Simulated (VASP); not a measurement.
# Al2Zn (P-3m1) in VASP: further runs, part 2 of 2

VASP 6.6.1. Earlier steps stand in the parts before.

**3. Single point, PBEsol**

INCAR

```
  PREC = Accurate
  ENCUT = 520
  EDIFF = 1E-7
  ISMEAR = 0
  SIGMA = 0.15
  LREAL = False
  LASPH = True
  NELM = 100
  ALGO = Fast
  ISIF = 2
  LWAVE = False
  LCHARG = False
  GGA = PS
  NBANDS = 16
```

KPOINTS

```
regular mesh
0
Gamma
  18 18 6
```

POSCAR

```
Al2Zn
1.0
    2.7353070353      0.0000000000      0.0000000000
   -1.3676535177      2.3688453797      0.0000000000
    0.0000000000      0.0000000000      7.2187487970
Al Zn
2 1
Direct
    0.3333333333      0.6666666667      0.2929301589
    0.6666666667      0.3333333333      0.7070698411
    0.0000000000      0.0000000000      0.0000000000
```

Potentials or basis: VASP PAW PBE potentials, release 64 (Al, Zn).

Command:

```
> cat potpaw_PBE.64/Al/POTCAR potpaw_PBE.64/Zn/POTCAR > POTCAR
> mpirun -np 1 vasp_std > vasp.out
```

OUTCAR:

```text
PREC = Accurate
   ENCUT = 520
   EDIFF = 1E-7
   ISMEAR = 0
   LREAL = False
   LASPH = True
   NELM = 100
   ISIF = 2
   GGA = PS

 ion  position               nearest neighbor table
   1  0.333  0.667  0.293-   3 2.64   3 2.64   3 2.64
   2  0.667  0.333  0.707-   3 2.64   3 2.64   3 2.64
   3  0.000  0.000  0.000-   1 2.64   2 2.64   2 2.64   1 2.64   2 2.64   1 2.64

  LATTYP: Found a hexagonal cell.
 ALAT       =     2.7353070353
 C/A-ratio  =     2.6391000001

  Lattice vectors:

 A1 = (   2.7353070353,   0.0000000000,   0.0000000000)
 A2 = (  -1.3676535177,   2.3688453797,   0.0000000000)
 A3 = (   0.0000000000,   0.0000000000,   7.2187487970)

Analysis of symmetry for initial positions (statically):
=====================================================================
 Subroutine PRICEL returns:
 Original cell was already a primitive cell.

 Routine SETGRP: Setting up the symmetry group for a
 hexagonal supercell.

 Subroutine GETGRP returns: Found 12 space group operations
 (whereof 12 operations were pure point group operations)
 out of a pool of 24 trial point group operations.

The static configuration has the point symmetry D_3d.

Analysis of symmetry for dynamics (positions and initial velocities):
=====================================================================
 Subroutine PRICEL returns:
 Original cell was already a primitive cell.

 Routine SETGRP: Setting up the symmetry group for a
 hexagonal supercell.

 Subroutine GETGRP returns: Found 12 space group operations
 (whereof 12 operations were pure point group operations)
 out of a pool of 24 trial point group operations.

The dynamic configuration has the point symmetry D_3d.

 Subroutine INISYM returns: Found 12 space group operations
 (whereof 12 operations are pure point group operations),
 and found     1 'primitive' translations

----------------------------------------------------------------------------------------

                                     Primitive cell

  volume of cell :      46.7740

  direct lattice vectors                    reciprocal lattice vectors
     2.735307035  0.000000000  0.000000000     0.365589671  0.211073295  0.000000000
    -1.367653518  2.368845380  0.000000000     0.000000000  0.422146590  0.000000000
     0.000000000  0.000000000  7.218748797     0.000000000  0.000000000  0.138528162

  length of vectors
     2.735307035  2.735307035  7.218748797     0.422146590  0.422146590  0.138528162

  position of ions in fractional coordinates (direct lattice)
     0.333333333  0.666666667  0.292930159
     0.666666667  0.333333333  0.707069841
     0.000000000  0.000000000  0.000000000

  ion indices of the primitive-cell ions
   primitive index   ion index
                 1           1
                 2           2
                 3           3

----------------------------------------------------------------------------------------

 KPOINTS: regular mesh

Automatic generation of k-mesh.
 Grid dimensions read from file:
 generate k-points for:   18   18    6

 Generating k-lattice:

  Cartesian coordinates                     Fractional coordinates (reciprocal lattice)
     0.020310537  0.011726294  0.000000000     0.055555556  0.000000000  0.000000000
     0.000000000  0.023452588  0.000000000     0.000000000  0.055555556  0.000000000
     0.000000000  0.000000000  0.023088027     0.000000000  0.000000000  0.166666667

  Length of vectors
     0.023452588  0.023452588  0.023088027

  Shift w.r.t. Gamma in fractional coordinates (k-lattice)
     0.000000000  0.000000000  0.000000000

 Subroutine IBZKPT returns following result:
 ===========================================

 Found    202 irreducible k-points:

 Following reciprocal coordinates:
            Coordinates               Weight
  0.000000  0.000000  0.000000      1.000000
  0.055556  0.000000  0.000000      6.000000
  0.111111  0.000000  0.000000      6.000000
  0.166667  0.000000  0.000000      6.000000
  0.222222  0.000000  0.000000      6.000000
  0.277778  0.000000  0.000000      6.000000
[... 16 lines left out ...]
  0.333333  0.111111  0.000000     12.000000
  0.388889  0.111111  0.000000     12.000000
 [... further k-points ...]
   k-points           NKPTS =    202   k-points in BZ     NKDIM =    202   number of bands    NBANDS=     16
   number of dos      NEDOS =    301   number of ions     NIONS =      3
   total plane-waves  NPLWV =  21600
   dimension x,y,z NGX =    20 NGY =   20 NGZ =   54
   dimension x,y,z NGXF=    40 NGYF=   40 NGZF=  108
   ions per type =               2   1
   NGX,Y,Z   is equivalent  to a cutoff of  12.16, 12.16, 12.44 a.u.
   NGXF,Y,Z  is equivalent  to a cutoff of  24.31, 24.31, 24.87 a.u.
 SYSTEM =  unknown system
   PREC   = accura    normal or accurate (medium, high low for compatibility)
   ISTART =      0    job   : 0-new  1-cont  2-samecut
   ICHARG =      2    charge: 1-file 2-atom 10-const
   ISPIN  =      1    spin polarized calculation?
   LNONCOLLINEAR =      F non collinear calculations
   LSORBIT =      F    spin-orbit coupling
   LASPH  =      T    aspherical Exc in radial PAW
   ENCUT  =  520.0 eV  38.22 Ry    6.18 a.u.   5.09  5.09 13.42*2*pi/ulx,y,z
   NELM   =    100;   NELMIN=  2; NELMDL= -5     # of ELM steps
   EDIFF  = 0.1E-06   stopping-criterion for ELM
   LREAL  =      F    real-space projection
   EDIFFG = 0.1E-05   stopping-criterion for IOM
   NSW    =      0    number of steps for IOM
   IBRION =     -1    ionic relax: 0-MD 1-quasi-New 2-CG
   NFREE  =      0    steps in history (QN), initial steepest desc. (CG)
   ISIF   =      2    stress and relaxation
   ISYM   =      2    0-nonsym 1-usesym 2-fastsym
   POTIM  = 0.5000    time-step for ionic-motion
   TEBEG  =    0.0;   TEEND  =   0.0 temperature during run
   PSTRESS=    0.0 pullay stress
   NELECT =      18.0000    total number of electrons
   NUPDOWN=      -1.0000    fix difference up-down
   EMIN   =  10.00;   EMAX   =-10.00  energy-range for DOS
   EFERMI =   0.00;   METHOD = LEGACY
   ISMEAR =     0;   SIGMA  =   0.15  broadening in eV -4-tet -1-fermi 0-gaus
   EFERMI_NEDOS =   21; number of points for ismear=-14 and -15
   IALGO  =     68    algorithm
   IMIX   =      4    mixing-type and parameters
     AMIX     =   0.40;   BMIX     =  1.00
     AMIX_MAG =   1.60;   BMIX_MAG =  1.00
  volume/ion in A,a.u.               =      15.59       105.22
  Fermi-wavevector in a.u.,A,eV,Ry     =   1.190778  2.250244 19.292408  1.417952
  Thomas-Fermi vector in A             =   2.326855
   LORBIT       =      0    0 simple, 1 ext, 2 COOP (PROOUT), +10 PAW based schemes
   GGA     = PS    functional components
   LHFCALC =     F    Hartree Fock is set to
   AEXX    =    0.0000 exact exchange contribution
   IVDW    =     0    specifies the selected vdW correction
   LEPSILON=     F    determine dielectric tensor
   LRPA    =     F    only Hartree local field effects (RPA)
 non-spin polarized calculation
 RMM-DIIS sequential band-by-band and
 Gauss-broadening in eV      SIGMA  =   0.15
  energy-cutoff  :      520.00
  volume of cell :       46.77
 maximum number of plane-waves:      1275
   NGX = 11   NGY = 11   NGZ = 27

 number of electron      18.0000020 magnetization

 Free energy of the ion-electron system (eV)
  ---------------------------------------------------
  ext. energy  EPLUGINS =         0.00000000
  ---------------------------------------------------
  free energy    TOTEN  =        -9.34687685 eV

  energy without entropy =       -9.33452920  energy(sigma->0) =       -9.34070303

 E-fermi :   6.6684     XC(G=0): -10.7928

 val. band max:        6.6582732745   @ k =   0.3889   0.1667   0.1667
 cond. band min:       6.6721659382   @ k =   0.4444   0.1111   0.0000
 fundamental gap:      0.0138926637
 Fermi energy:         6.6684034159

 k-point     1 :       0.0000    0.0000    0.0000
  band No.  band energies     occupation
      1      -4.7673      2.00000
      2      -2.3657      2.00000
      3      -2.0277      2.00000
      4      -1.3013      2.00000
      5      -1.3013      2.00000
      6      -0.9566      2.00000
[... 8 lines left out ...]
     15      20.2232      0.00000
     16      20.2433      0.00000
[... 419 lines left out ...]
 k-point    24 :       0.3889    0.1111    0.0000
  band No.  band energies     occupation
      1      -1.8878      2.00000
      2      -1.7420      2.00000
      3      -1.3196      2.00000
      4      -1.1520      2.00000
      5      -0.8109      2.00000
      6       1.1545      2.00000
[... 8 lines left out ...]
     15      13.6337      0.00000
     16      14.6767      0.00000

 [... further k-points ...]
[... 5 lines left out ...]
  --------------------------------------------------------------------------------------
  -------------------------------------------------------------------------------------
  Total        1.6337781      1.6337781      1.4957002     -0.0000000      0.0000000      0.0000000
  in kB       55.9627328     55.9627328     51.2330736     -0.0000000      0.0000000      0.0000000
  external PRESSURE =      54.3861798 kB  Pullay stress =       0.0000000 kB

 VOLUME and BASIS-vectors are now :
 -----------------------------------------------------------------------------
  energy-cutoff  :      520.00
  volume of cell :       46.77
      direct lattice vectors                 reciprocal lattice vectors
     2.735307035  0.000000000  0.000000000     0.365589671  0.211073295  0.000000000
    -1.367653518  2.368845380  0.000000000     0.000000000  0.422146590  0.000000000
     0.000000000  0.000000000  7.218748797     0.000000000  0.000000000  0.138528162

 POSITION                                       TOTAL-FORCE (eV/Angst)
 -----------------------------------------------------------------------------------
     -0.00000      1.57923      2.11459        -0.000000      0.000000      1.179909
      1.36765      0.78962      5.10416         0.000000     -0.000000     -1.179909
      0.00000      0.00000      0.00000         0.000000      0.000000      0.000000
 -----------------------------------------------------------------------------------
    total drift:                               -0.000000     -0.000000     -0.000000

  FREE ENERGIE OF THE ION-ELECTRON SYSTEM (eV)
  ---------------------------------------------------
  free  energy   TOTEN  =        -9.3468768528 eV

  energy  without entropy=       -9.3345292010  energy(sigma->0) =       -9.34070303
```

Run time: 3.9 min. Hardware: 1 thread of Intel Xeon 8259CL, shared host; peak memory 0.27 GiB.

What came out:

```
Free energy            : -9.3469 eV
Pressure               : 5.4 GPa
Largest force          : 1.180 eV/Å
Band gap on the k mesh : zero (bands 9 and 10 overlap by 2.82 eV)
```

Forces on the atoms (eV/Å):
```
Al   0.000  0.000  1.180
Al   0.000  0.000 -1.180
Zn   0.000  0.000  0.000
```

Levels at points of the mesh, in eV from the Fermi level:
| k point | band 6 | band 7 | band 8 | band 9 | band 10 | band 11 | band 12 | band 13 |
| --- | --- | --- | --- | --- | --- | --- | --- | --- |
| (0.00, 0.00, 0.00) | -7.63 | -7.63 | -6.99 | -0.48 | 1.33 | 12.36 | 12.65 | 12.65 |
| (0.50, 0.00, 0.00) | -4.74 | -4.22 | -3.11 | -1.45 | -1.09 | -0.20 | 5.52 | 6.52 |
| (0.00, 0.00, 0.50) | -7.63 | -7.63 | -4.40 | -4.40 | 6.13 | 6.76 | 12.97 | 12.97 |
| (0.50, 0.00, 0.50) | -4.47 | -3.90 | -3.81 | -2.88 | 1.54 | 1.96 | 1.96 | 2.88 |

Caveat: the cell stands under pressure; the PAW data sets were made with another functional, which shifts forces and pressure a little.

**4. Single point, PBEsol**

INCAR

```
ALGO     = Fast           # electronic algorithm
EDIFF    = 1E-6           # SCF threshold, eV
ENCUT    = 520            # plane-wave cutoff, eV
GGA      = PS             # functional
ISIF     = 2              # what is computed and relaxed
ISMEAR   = 0              # smearing method
LASPH    = True           # aspherical terms in the spheres
LCHARG   = True           # write CHGCAR
LELF     = True           # ELF
LREAL    = False          # projectors in reciprocal space
LVHAR    = True         
LWAVE    = False          # write WAVECAR
NBANDS   = 16             # bands
NELM     = 60             # most SCF steps
PREC     = Accurate       # precision mode
SIGMA    = 0.15           # smearing width, eV
```

KPOINTS

```
k-points
0
Gamma
  18 18 6
```

POSCAR

```
Al2Zn
1.0
    3.0105569201      0.0000000000      0.0000000000
   -1.5052784601      2.6072187724      0.0000000000
    0.0000000000      0.0000000000      5.9590963677
Al Zn
2 1
Direct
    0.3333333333      0.6666666667      0.3652385637
    0.6666666667      0.3333333333      0.6347614363
    0.0000000000      0.0000000000      0.0000000000
```

Command:

```
> cat potpaw_PBE.64/Al/POTCAR potpaw_PBE.64/Zn/POTCAR > POTCAR
> mpirun -np 1 vasp_std > vasp.out
```

Run time: 3.1 min. Hardware: 1 thread of Intel Xeon 8259CL, shared host; peak memory 0.28 GiB.

The run converged. Its results:

| Quantity | Value |
| --- | --- |
| Free energy | -8.6690 eV |
| Pressure | 10.6 GPa |
| Largest force | 4.256 eV/Å |
| Band gap on the k mesh | zero (bands 9 and 10 overlap by 6.42 eV) |

Forces on the atoms (eV/Å):
```
Al   0.000  0.000 -4.256
Al   0.000  0.000  4.256
Zn   0.000  0.000  0.000
```

Stress tensor (GPa, compression positive):
```
 6.61  0.00  0.00
 0.00  6.61  0.00
 0.00  0.00 18.58
```

Levels at points of the mesh, in eV from the Fermi level:
```
           k point  band 7  band 8  band 9  band 10  band 11  band 12
(0.00, 0.00, 0.00)   -6.54   -6.48    4.96     5.87     7.69     7.69
(0.50, 0.00, 0.00)   -5.50   -1.91   -1.26    -1.09    -0.02     3.41
(0.00, 0.00, 0.50)   -7.21   -2.25   -0.62     7.72     7.72     8.90
(0.50, 0.00, 0.50)   -5.43   -3.51   -3.24     2.63     3.69     3.73
```

Caveat: the stress differs along the axes, from 7 to 19 GPa; the PAW data sets were made with another functional, which shifts forces and pressure a little.

**5. Overview**

| cell | further INCAR settings | gap on the mesh (eV) | pressure (GPa) | largest force (eV/Å) |
| --- | --- | --- | --- | --- |
| a = 2.860, b = 2.860, c = 6.604 Å, angles 90.0, 90.0, 120.0°, 3 atoms, atomic positions A | ALGO = Fast; EDIFF = 1e-07; NBANDS = 16 | none | 5.2 | 1.77 |
| a = 2.735, b = 2.735, c = 7.219 Å, angles 90.0, 90.0, 120.0°, 3 atoms, atomic positions A | ALGO = Fast; EDIFF = 1e-07; NBANDS = 16 | none | 5.4 | 1.18 |
| a = 3.011, b = 3.011, c = 5.959 Å, angles 90.0, 90.0, 120.0°, 3 atoms, atomic positions B | ALGO = Fast; EDIFF = 1e-06; NBANDS = 16 | none | 10.6 | 4.26 |

Alike in all rows: task single point; level PBEsol; potentials or basis VASP PAW PBE potentials, release 64 (Al, Zn); no spin polarisation; k mesh 18 × 18 × 6; cutoff (eV) 520; smearing gaussian 0.15 eV.

Caveats: the PAW data sets were made with another functional, which shifts forces and pressure a little; the cell stands under pressure (at least some runs); the stress differs along the axes, from 7 to 19 GPa (at least some runs).

Absolute energies hang on the potentials; compare differences alone.
